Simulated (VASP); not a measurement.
# Settings for BaTiO₃: orbital susceptibility

BaTiO₃, P4mm (no. 99), 5 atoms in the cell. PBEsol, GIPAW shieldings; PAW potentials Ba_sv, Ti_sv, O (PBE set). VASP 6.6.1.

Wanted: orbital susceptibility within 0.5 1e-6 cm³ per mole of cells/atom.

POSCAR:
```
BaTiO3
1.0
    3.9998000000      0.0000000000      0.0000000000
    0.0000000000      3.9998000000      0.0000000000
    0.0000000000      0.0000000000      4.0180000000
Ba Ti O
1 1 3
Direct
    0.0000000000      0.0000000000      0.0000000000
    0.5000000000      0.5000000000      0.4900000000
    0.0000000000      0.5000000000      0.5170000000
    0.5000000000      0.0000000000      0.5170000000
    0.5000000000      0.5000000000      0.0190000000
```

The series start from ENCUT (eV): 600; k mesh: 6 × 6 × 6; EDIFF (eV): 1e-8; PREC: Accurate; Projectors: LREAL = F, NLSPLINE = T; LNMR_SYM_RED: yes; ALGO: Normal; ICHIBARE: 2. Each series keeps the choices made before it, and each single choice may use up half of a tolerance.

## ENCUT (eV)

| ENCUT (eV) | Orbital susceptibility (1e-6 cm³ per mole of cells/atom) | Time (s) |
|---|---|---|
| 400 | -10.00 | 320 |
| 500 | -9.91 | 531 |
| 600 | -9.83 | 404 |
| 700 | -9.83 | 636 |
| 800 | -9.83 | 787 |
| 1000 (reference) | -9.88 | 1097 |

Chosen: 400, the loosest value from which every tighter one stays within half of the tolerance.

## k mesh

| k mesh | Orbital susceptibility (1e-6 cm³ per mole of cells/atom) | Time (s) |
|---|---|---|
| 2 × 2 × 2 | -41.43 | 45 |
| 3 × 3 × 3 | -16.47 | 54 |
| 4 × 4 × 4 | -11.28 | 120 |
| 5 × 5 × 5 | -10.06 | 133 |
| 6 × 6 × 6 | -10.00 | 320 |
| 7 × 7 × 7 | -9.82 | 240 |
| 8 × 8 × 8 (reference) | -10.07 | 445 |

Chosen: 5 × 5 × 5.

## EDIFF (eV)

| EDIFF (eV) | Orbital susceptibility (1e-6 cm³ per mole of cells/atom) | Time (s) |
|---|---|---|
| 0.0001 | 13.28 | 81 |
| 1e-5 | -8.14 | 85 |
| 1e-6 | -8.58 | 96 |
| 1e-7 | -9.06 | 104 |
| 1e-8 | -10.06 | 133 |
| 1e-9 (reference) | -10.22 | 139 |

Chosen: 1e-8.

## All choices together

| Input | Orbital susceptibility (1e-6 cm³ per mole of cells/atom) |
|---|---|
| defaults but for LCHIMAG and ICHIBARE, on a 5 × 5 × 5 mesh (naive) | 11.83 |
| chosen settings | -10.06 |
| reference settings throughout | -9.67 |

The tolerance is met.

## The input

INCAR:
```
  GGA = PS
  PREC = Accurate
  ENCUT = 400
  EDIFF = 1E-8
  LREAL = False
  LASPH = True
  ALGO = Normal
  NELM = 120
  LWAVE = False
  LCHARG = False
  LCHIMAG = True
  LNMR_SYM_RED = True
  NLSPLINE = True
  ISMEAR = 0
  SIGMA = 0.01
  KPAR = 4
  ICHIBARE = 2
```

KPOINTS:
```
Automatic mesh
0
Gamma
  5 5 5
  0 0 0
```

Commands:
```
cat potpaw_PBE.64/Ba_sv/POTCAR potpaw_PBE.64/Ti_sv/POTCAR potpaw_PBE.64/O/POTCAR > POTCAR
mpirun -np 4 vasp_std > vasp.out
```

Limits: The pGv and vGv forms of the susceptibility differ by more than 5 %, and the shieldings take over part of that uncertainty through the G = 0 term; the response is non-relativistic, which costs accuracy next to heavy atoms; the O sites differ; a column by element shows one of them, the first in the POSCAR or the atom that is moved.

The chosen input took VASP 6.6.1 133 s on 4 cores (Intel Xeon 6975P-C (Granite Rapids)), a shared host.

## An input that fails: one k point for a small cell

It runs to its end, but against the unchanged starting input it is off by 7299.62 1e-6 cm³ per mole of cells/atom in the orbital susceptibility.

k mesh: 6 × 6 × 6 becomes 1 × 1 × 1.

Changes against the starting input:
```
- KPAR = 4
```
